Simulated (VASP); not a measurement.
Write the native input for VASP 6.6.1 that does the following.

| Item | Value |
| --- | --- |
| Task | single point |
| Functional | PBEsol |
| Potentials or basis | VASP PAW PBE potentials, release 64 (La, Te, Cl) |
| Cutoff | 520 eV |
| k mesh | 4 × 4 × 3 |
| Occupations | gaussian, width 0.01 eV |
| Spin | no spin polarisation |
| Dipole correction | no |
| Further INCAR settings | ALGO = Normal; EDIFF = 1e-06; NBANDS = 33 |

The structure of LaTeCl lies in POSCAR:

```
LaTeCl
1.0
    4.6151538479      0.0000000000      0.0000000000
    0.0000000000      4.6151538479      0.0000000000
    0.0000000000      0.0000000000      8.4296027531
La Te Cl
2 2 2
Direct
    0.0000000000      0.5000000000      0.7591020000
    0.5000000000      0.0000000000      0.2408980000
    0.0000000000      0.5000000000      0.3619310000
    0.5000000000      0.0000000000      0.6380690000
    0.0000000000      0.0000000000      0.0000000000
    0.5000000000      0.5000000000      0.0000000000
```

The input as run:

INCAR

```
ALGO     = Normal         # electronic algorithm
EDIFF    = 1E-6           # SCF threshold, eV
ENCUT    = 520            # plane-wave cutoff, eV
GGA      = PS             # functional
ISIF     = 2              # what is computed and relaxed
ISMEAR   = 0              # smearing method
LASPH    = True           # aspherical terms in the spheres
LCHARG   = True           # write CHGCAR
LELF     = True           # ELF
LREAL    = False          # projectors in reciprocal space
LVHAR    = True         
LWAVE    = False          # write WAVECAR
NBANDS   = 33             # bands
NELM     = 60             # most SCF steps
PREC     = Accurate       # precision mode
SIGMA    = 0.01           # smearing width, eV
```

KPOINTS

```
k-points
0
Gamma
  4 4 3
```

Potentials or basis: VASP PAW PBE potentials, release 64 (La, Te, Cl).

Command:

```bash
$ cat potpaw_PBE.64/La/POTCAR potpaw_PBE.64/Te/POTCAR potpaw_PBE.64/Cl/POTCAR > POTCAR
$ mpirun -np 1 vasp_std > vasp.out
```

Results of the run:

| Quantity | Value |
| --- | --- |
| Pressure | -4.5 GPa |
| Largest force | 0.086 eV/Å |
| Band gap on the k mesh | 0.69 eV, direct |

Caveat: the PAW data sets were made with another functional, which shifts forces and pressure a little; spin-orbit coupling is left out, which moves the levels of the heavy elements.

Run time: 44 s on 1 thread of Intel(R) Xeon(R) 6975P-C (Granite Rapids), on a shared host, peak memory 0.3 GiB.
